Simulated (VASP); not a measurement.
# MnO (P6_3mc) in VASP: single point with PBEsol+U

Aim: the single point of MnO with PBEsol+U.

Everything below comes from runs of VASP 6.6.1. Logs are shortened: lines on timing, memory, paths and dates and some standing lists are left out, and cuts for length are marked.

### 1 The cell of the first run

Symmetry: P6_3mc, No. 186, hexagonal system. The conventional cell has a = 3.372 Å, b = 3.372 Å, c = 5.386 Å, α = 90.00°, β = 90.00°, γ = 120.00°. Mn (site symmetry 3m) has 4 O at 1.96 to 2.08 Å within 2.6 Å. Within 2.6 Å of O (site symmetry 3m) lie 4 Mn at 1.96 to 2.08 Å.

### 2 Single point, PBEsol+U, collinear spin, antiferromagnetic start

File INCAR:

```
SYSTEM = MnO
ALGO = Normal ; EDIFF = 1E-6
ENCUT = 520 ; GGA = PS
ISIF = 2 ; ISMEAR = -1
ISPIN = 2 ; KPAR = 4
LASPH = .True. ; LCHARG = .False.
LDAU = .True. ; LDAUJ = 0 0
LDAUL = 2 -1 ; LDAUPRINT = 1
LDAUTYPE = 2 ; LDAUU = 6 0
LMAXMIX = 4 ; LORBIT = 11
LREAL = .False. ; LWAVE = .False.
MAGMOM = 4.34 -4.34 -4.34 4.34 0 0 0 0 ; NBANDS = 52
NELM = 150 ; PREC = Accurate
SIGMA = 0.05
```

File KPOINTS:

```
k-points
0
Gamma
  10 5 6
  0 0 0
```

File POSCAR:

```
MnO
1.0
    3.3717000000      0.0000000000      0.0000000000
   -3.3717000000      5.8399557078      0.0000000000
    0.0000000000      0.0000000000      5.3855000000
Mn O
4 4
Direct
    0.3333333333      0.3333333334      0.0109600000
    0.3333333333      0.8333333333      0.0109600000
    0.6666666667      0.1666666666      0.5109600000
    0.6666666667      0.6666666666      0.5109600000
    0.3333333333      0.3333333334      0.3754700000
    0.3333333333      0.8333333333      0.3754700000
    0.6666666667      0.1666666666      0.8754700000
    0.6666666667      0.6666666666      0.8754700000
```

Potentials or basis: VASP PAW PBE potentials, release 64 (Mn_pv, O).

Run with:

```console
$ cat potpaw_PBE.64/Mn_pv/POTCAR potpaw_PBE.64/O/POTCAR > POTCAR
$ mpirun -np 4 vasp_std > vasp.out
```

OUTCAR:

```text
SYSTEM = MnO
   EDIFF = 1E-6
   ENCUT = 520
   GGA = PS
   ISIF = 2
   ISMEAR = -1
   ISPIN = 2
   LASPH = .True.
   LORBIT = 11
   LREAL = .False.
   NELM = 150
   PREC = Accurate

 ion  position               nearest neighbor table
   1  0.333  0.333  0.011-   5 1.96   8 2.08   7 2.08   7 2.08
   2  0.333  0.833  0.011-   6 1.96   7 2.08   8 2.08   8 2.08
   3  0.667  0.167  0.511-   7 1.96   6 2.08   5 2.08   5 2.08
   4  0.667  0.667  0.511-   8 1.96   5 2.08   6 2.08   6 2.08
   5  0.333  0.333  0.375-   1 1.96   4 2.08   3 2.08   3 2.08
   6  0.333  0.833  0.375-   2 1.96   3 2.08   4 2.08   4 2.08
   7  0.667  0.167  0.875-   3 1.96   2 2.08   1 2.08   1 2.08
   8  0.667  0.667  0.875-   4 1.96   1 2.08   2 2.08   2 2.08

  LATTYP: Found a simple orthorhombic cell.
 ALAT       =     3.3717000000
 B/A-ratio  =     1.5972654744
 C/A-ratio  =     1.7320508075

  Lattice vectors:

 A1 = (  -3.3717000000,   0.0000000000,   0.0000000000)
 A2 = (   0.0000000000,   0.0000000000,   5.3855000000)
 A3 = (   0.0000000000,   5.8399557078,   0.0000000000)

Analysis of symmetry for initial positions (statically):
=====================================================================
 Subroutine PRICEL returns following result:

  LATTYP: Found a hexagonal cell.
 ALAT       =     3.3717000000
 C/A-ratio  =     1.5972654744
[... 12 lines left out ...]
 Subroutine GETGRP returns: Found  4 space group operations
 (whereof  2 operations were pure point group operations)
 out of a pool of  8 trial point group operations.

The static configuration has the point symmetry C_1h.
 The point group associated with its full space group is C_2v.

Analysis of symmetry for dynamics (positions and initial velocities):
=====================================================================
 Subroutine PRICEL returns following result:

  LATTYP: Found a hexagonal cell.
 ALAT       =     3.3717000000
 C/A-ratio  =     1.5972654744
[... 12 lines left out ...]
 Subroutine GETGRP returns: Found  4 space group operations
 (whereof  2 operations were pure point group operations)
 out of a pool of  8 trial point group operations.

The dynamic configuration has the point symmetry C_1h.
 The point group associated with its full space group is C_2v.

Analysis of structural, dynamic, and magnetic symmetry:
=====================================================================
 Subroutine PRICEL returns following result:

  LATTYP: Found a hexagonal cell.
 ALAT       =     3.3717000000
 C/A-ratio  =     1.5972654744
[... 12 lines left out ...]
 Subroutine GETGRP returns: Found  4 space group operations
 (whereof  2 operations were pure point group operations)
 out of a pool of  8 trial point group operations.

The overall configuration has the point symmetry C_1h.
 The point group associated with its full space group is C_2v.

 Subroutine INISYM returns: Found  4 space group operations
 (whereof  2 operations are pure point group operations),
 and found     2 'primitive' translations

----------------------------------------------------------------------------------------

                                     Primitive cell

  volume of cell :      53.0218

  direct lattice vectors                    reciprocal lattice vectors
     3.371700000  0.000000000  0.000000000     0.296586292  0.171234175  0.000000000
    -1.685850000  2.919977854  0.000000000     0.000000000  0.342468351  0.000000000
     0.000000000  0.000000000  5.385500000     0.000000000  0.000000000  0.185683781

  length of vectors
     3.371700000  3.371700001  5.385500000     0.342468351  0.342468351  0.185683781

  position of ions in fractional coordinates (direct lattice)
     0.333333333  0.666666667  0.010960000
     0.666666667  0.333333333  0.510960000
     0.333333333  0.666666667  0.375470000
     0.666666667  0.333333333  0.875470000

  ion indices of the primitive-cell ions
   primitive index   ion index
                 1           1
                 2           3
                 3           5
                 4           7

[... 50 lines left out ...]
  0.400000 -0.000000  0.166667      8.000000
  0.500000  0.000000  0.166667      2.000000
 [... further k-points ...]
   k-points           NKPTS =     72   k-points in BZ     NKDIM =     72   number of bands    NBANDS=     52
   number of dos      NEDOS =    301   number of ions     NIONS =      8
   total plane-waves  NPLWV =  56000
   dimension x,y,z NGX =    28 NGY =   50 NGZ =   40
   dimension x,y,z NGXF=    56 NGYF=  100 NGZF=   80
   ions per type =               4   4
   NGX,Y,Z   is equivalent  to a cutoff of  13.81, 12.33, 12.35 a.u.
   NGXF,Y,Z  is equivalent  to a cutoff of  27.61, 24.65, 24.70 a.u.
 SYSTEM =  MnO
   PREC   = accura    normal or accurate (medium, high low for compatibility)
   ISTART =      0    job   : 0-new  1-cont  2-samecut
   ICHARG =      2    charge: 1-file 2-atom 10-const
   ISPIN  =      2    spin polarized calculation?
   LNONCOLLINEAR =      F non collinear calculations
   LSORBIT =      F    spin-orbit coupling
   LASPH  =      T    aspherical Exc in radial PAW
   ENCUT  =  520.0 eV  38.22 Ry    6.18 a.u.   6.27 12.54 10.01*2*pi/ulx,y,z
   NELM   =    150;   NELMIN=  2; NELMDL= -5     # of ELM steps
   EDIFF  = 0.1E-05   stopping-criterion for ELM
   LREAL  =      F    real-space projection
   EDIFFG = 0.1E-04   stopping-criterion for IOM
   NSW    =      0    number of steps for IOM
   IBRION =     -1    ionic relax: 0-MD 1-quasi-New 2-CG
   NFREE  =      0    steps in history (QN), initial steepest desc. (CG)
   ISIF   =      2    stress and relaxation
   ISYM   =      2    0-nonsym 1-usesym 2-fastsym
   POTIM  = 0.5000    time-step for ionic-motion
   TEBEG  =    0.0;   TEEND  =   0.0 temperature during run
   PSTRESS=    0.0 pullay stress
   NELECT =      76.0000    total number of electrons
   NUPDOWN=      -1.0000    fix difference up-down
   EMIN   =  10.00;   EMAX   =-10.00  energy-range for DOS
   EFERMI =   0.00;   METHOD = LEGACY
   ISMEAR =    -1;   SIGMA  =   0.05  broadening in eV -4-tet -1-fermi 0-gaus
   EFERMI_NEDOS =   21; number of points for ismear=-14 and -15
   IALGO  =     38    algorithm
   IMIX   =      4    mixing-type and parameters
     AMIX     =   0.40;   BMIX     =  1.00
     AMIX_MAG =   1.60;   BMIX_MAG =  1.00
  volume/ion in A,a.u.               =      13.26        89.45
  Fermi-wavevector in a.u.,A,eV,Ry     =   1.465046  2.768535 29.202988  2.146359
  Thomas-Fermi vector in A             =   2.580949
   LORBIT       =     11    0 simple, 1 ext, 2 COOP (PROOUT), +10 PAW based schemes
 LDA+U is selected, type is set to LDAUTYPE =  2
   angular momentum for each species LDAUL =     2   -1
   U (eV)           for each species LDAUU =   6.0  0.0
   J (eV)           for each species LDAUJ =   0.0  0.0
   GGA     = PS    functional components
   LHFCALC =     F    Hartree Fock is set to
   AEXX    =    0.0000 exact exchange contribution
   IVDW    =     0    specifies the selected vdW correction
   LEPSILON=     F    determine dielectric tensor
   LRPA    =     F    only Hartree local field effects (RPA)
 spin polarized calculation
  energy-cutoff  :      520.00
  volume of cell :      106.04
 maximum number of plane-waves:      2896
 NGX is ok and might be reduce to    28
   NGX = 13   NGY = 25   NGZ = 21

 number of electron      76.0000004 magnetization       0.0000000

atom =   1  type =  1  l = 2

 onsite density matrix

spin component  1
[... 116 lines left out ...]
  o =  0.0225  v =  0.0000  0.0000  0.0000  0.0000  0.0000  0.0000 -0.7639 -0.0300  0.0000 -0.6447      0.0000  0.0000  0.0000  0.0000  0.0000  0.0000  0.0000  0.0000  0.0000  0.0000
  o =  0.0241  v =  0.0000  0.0000  0.0000  0.0000  0.0000 -0.6577  0.0000 -0.0000 -0.7533 -0.0000      0.0000  0.0000  0.0000  0.0000  0.0000  0.0000  0.0000  0.0000  0.0000  0.0000
  o =  0.0559  v =  0.0000  0.0000  0.0000  0.0000  0.0000 -0.7533  0.0000  0.0000  0.6577  0.0000      0.0000  0.0000  0.0000  0.0000  0.0000  0.0000  0.0000  0.0000  0.0000  0.0000
  o =  0.0579  v =  0.0000  0.0000  0.0000  0.0000  0.0000  0.0000 -0.6450  0.0698 -0.0000  0.7610      0.0000  0.0000  0.0000  0.0000  0.0000  0.0000  0.0000  0.0000  0.0000  0.0000
  o =  0.0704  v =  0.0000  0.0000  0.0000  0.0000  0.0000  0.0000 -0.0221 -0.9971  0.0000  0.0727      0.0000  0.0000  0.0000  0.0000  0.0000  0.0000  0.0000  0.0000  0.0000  0.0000
  o =  0.9473  v = -0.7718  0.0000  0.0000 -0.6359  0.0000  0.0000  0.0000  0.0000  0.0000  0.0000      0.0000  0.0000  0.0000  0.0000  0.0000  0.0000  0.0000  0.0000  0.0000  0.0000
  o =  0.9484  v =  0.0000  0.4352 -0.0832  0.0000  0.8965  0.0000  0.0000  0.0000  0.0000  0.0000      0.0000  0.0000  0.0000  0.0000  0.0000  0.0000  0.0000  0.0000  0.0000  0.0000
  o =  0.9526  v =  0.0000 -0.6354  0.6770  0.0000  0.3713  0.0000  0.0000  0.0000  0.0000  0.0000      0.0000  0.0000  0.0000  0.0000  0.0000  0.0000  0.0000  0.0000  0.0000  0.0000
  o =  0.9540  v =  0.0000  0.6378  0.7312  0.0000 -0.2417  0.0000  0.0000  0.0000  0.0000  0.0000      0.0000  0.0000  0.0000  0.0000  0.0000  0.0000  0.0000  0.0000  0.0000  0.0000
  o =  0.9556  v =  0.6359  0.0000  0.0000 -0.7718  0.0000  0.0000  0.0000  0.0000  0.0000  0.0000      0.0000  0.0000  0.0000  0.0000  0.0000  0.0000  0.0000  0.0000  0.0000  0.0000

 number of electron      76.0000004 magnetization      -0.0000000

 Free energy of the ion-electron system (eV)
  ---------------------------------------------------
  ext. energy  EPLUGINS =         0.00000000
  ---------------------------------------------------
  free energy    TOTEN  =       -62.73385432 eV

  energy without entropy =      -62.73385414  energy(sigma->0) =      -62.73385423

 E-fermi :   4.3696     XC(G=0): -10.7760

 val. band max:        3.6401325383   @ k =   0.0000   0.4000   0.0000
 cond. band min:       4.9168537926   @ k =   0.0000   0.0000   0.0000
 fundamental gap:      1.2767212543
 Fermi energy:         4.3696183956

 spin component 1

 k-point     1 :       0.0000    0.0000    0.0000
  band No.  band energies     occupation
      1     -44.5603      1.00000
      2     -44.5549      1.00000
      3     -44.5439      1.00000
      4     -44.5426      1.00000
      5     -44.5298      1.00000
      6     -44.5170      1.00000
[... 2537 lines left out ...]
     49      10.4843      0.00000
     50      11.5071      0.00000

 [... further k-points ...]

 [bands above 50 left out]

------------------------ aborting loop because EDIFF is reached ----------------------------------------

  FORCE on cell =-STRESS in cart. coord.  units (eV):
  Direction    XX          YY          ZZ          XY          YZ          ZX
  --------------------------------------------------------------------------------------
  -------------------------------------------------------------------------------------
  Total        1.1128946      0.4250358      7.6473678      0.0000000      0.0000000      0.0000000
  in kB       16.8143504      6.4217233    115.5415138      0.0000000      0.0000000      0.0000000
  external PRESSURE =      46.2591958 kB  Pullay stress =       0.0000000 kB

 VOLUME and BASIS-vectors are now :
 -----------------------------------------------------------------------------
  energy-cutoff  :      520.00
  volume of cell :      106.04
      direct lattice vectors                 reciprocal lattice vectors
     3.371700000  0.000000000  0.000000000     0.296586292  0.171234175  0.000000000
    -3.371700000  5.839955708  0.000000000     0.000000000  0.171234175  0.000000000
     0.000000000  0.000000000  5.385500000     0.000000000  0.000000000  0.185683781

 POSITION                                       TOTAL-FORCE (eV/Angst)
 -----------------------------------------------------------------------------------
     -0.00000      1.94665      0.05903        -0.000000     -0.067566     -0.903446
     -1.68585      4.86663      0.05903        -0.000000     -0.067566     -0.903446
      1.68585      0.97333      2.75178         0.000000      0.067566     -0.903446
      0.00000      3.89330      2.75178         0.000000      0.067566     -0.903446
     -0.00000      1.94665      2.02209        -0.000000      0.026424      0.903446
     -1.68585      4.86663      2.02209        -0.000000      0.026424      0.903446
      1.68585      0.97333      4.71484         0.000000     -0.026424      0.903446
      0.00000      3.89330      4.71484         0.000000     -0.026424      0.903446
 -----------------------------------------------------------------------------------
    total drift:                                0.000001      0.000002      0.005264

  FREE ENERGIE OF THE ION-ELECTRON SYSTEM (eV)
  ---------------------------------------------------
  free  energy   TOTEN  =       -62.7338543155 eV

  energy  without entropy=      -62.7338541449  energy(sigma->0) =      -62.73385423

 total charge

# of ion       s       p       d       tot
------------------------------------------
    1        0.246   6.238   4.967  11.450
    2        0.246   6.238   4.967  11.450
    3        0.246   6.238   4.967  11.450
    4        0.246   6.238   4.967  11.450
    5        1.545   3.474   0.000   5.018
    6        1.545   3.474   0.000   5.018
    7        1.545   3.474   0.000   5.018
    8        1.545   3.474   0.000   5.018
--------------------------------------------------
tot          7.161  38.847  19.867  65.874

 magnetization (x)

# of ion       s       p       d       tot
------------------------------------------
    1        0.027   0.048   4.517   4.592
    2       -0.027  -0.048  -4.517  -4.592
    3       -0.027  -0.048  -4.517  -4.592
    4        0.027   0.048   4.517   4.592
    5       -0.001   0.002   0.000   0.001
    6        0.001  -0.002   0.000  -0.001
    7        0.001  -0.002   0.000  -0.001
    8       -0.001   0.002   0.000   0.001
--------------------------------------------------
tot          0.000   0.000   0.000   0.000
```

Run time: 4.5 min. Hardware: 4 MPI ranks of Intel Xeon Platinum 8375C at 2.90GHz (Ice Lake), shared host; peak memory 0.63 GiB.

What came out:

```yaml
Free_energy: -62.7339 eV
Pressure: 4.6 GPa
Largest_force: 0.906 eV/Å
Band_gap_on_the_k_mesh: 1.28 eV
Net_moment: 0.00 μB per cell
Site_moments: Mn +4.59, -4.59 (each value once); O +0.00, -0.00 (each value once) μB
Valence_electrons_inside_the_program's_atomic_spheres: Mn 11.45; O 5.02
```

Forces in eV/Å, atoms in the order of the input:
```
Mn   0.000 -0.068 -0.903
Mn   0.000 -0.068 -0.903
Mn   0.000  0.068 -0.903
Mn   0.000  0.068 -0.903
O    0.000  0.026  0.903
O    0.000  0.026  0.903
O    0.000 -0.026  0.903
O    0.000 -0.026  0.903
```

Eigenvalues of the final occupation matrices:
| site | spin | trace | eigenvalues |
| --- | --- | --- | --- |
| site 1 d | 1 | 4.76 | 0.95 0.95 0.95 0.95 0.96 |
| site 1 d | 2 | 0.23 | 0.02 0.02 0.06 0.06 0.07 |
| site 2 d | 1 | 0.23 | 0.02 0.02 0.06 0.06 0.07 |
| site 2 d | 2 | 4.76 | 0.95 0.95 0.95 0.95 0.96 |
| site 3 d | 1 | 0.23 | 0.02 0.02 0.06 0.06 0.07 |
| site 3 d | 2 | 4.76 | 0.95 0.95 0.95 0.95 0.96 |
| site 4 d | 1 | 4.76 | 0.95 0.95 0.95 0.95 0.96 |
| site 4 d | 2 | 0.23 | 0.02 0.02 0.06 0.06 0.07 |

Caveat: the stress differs along the axes, from 1 to 12 GPa; the PAW data sets were made with another functional, which shifts forces and pressure a little. A k mesh can miss the band edges.
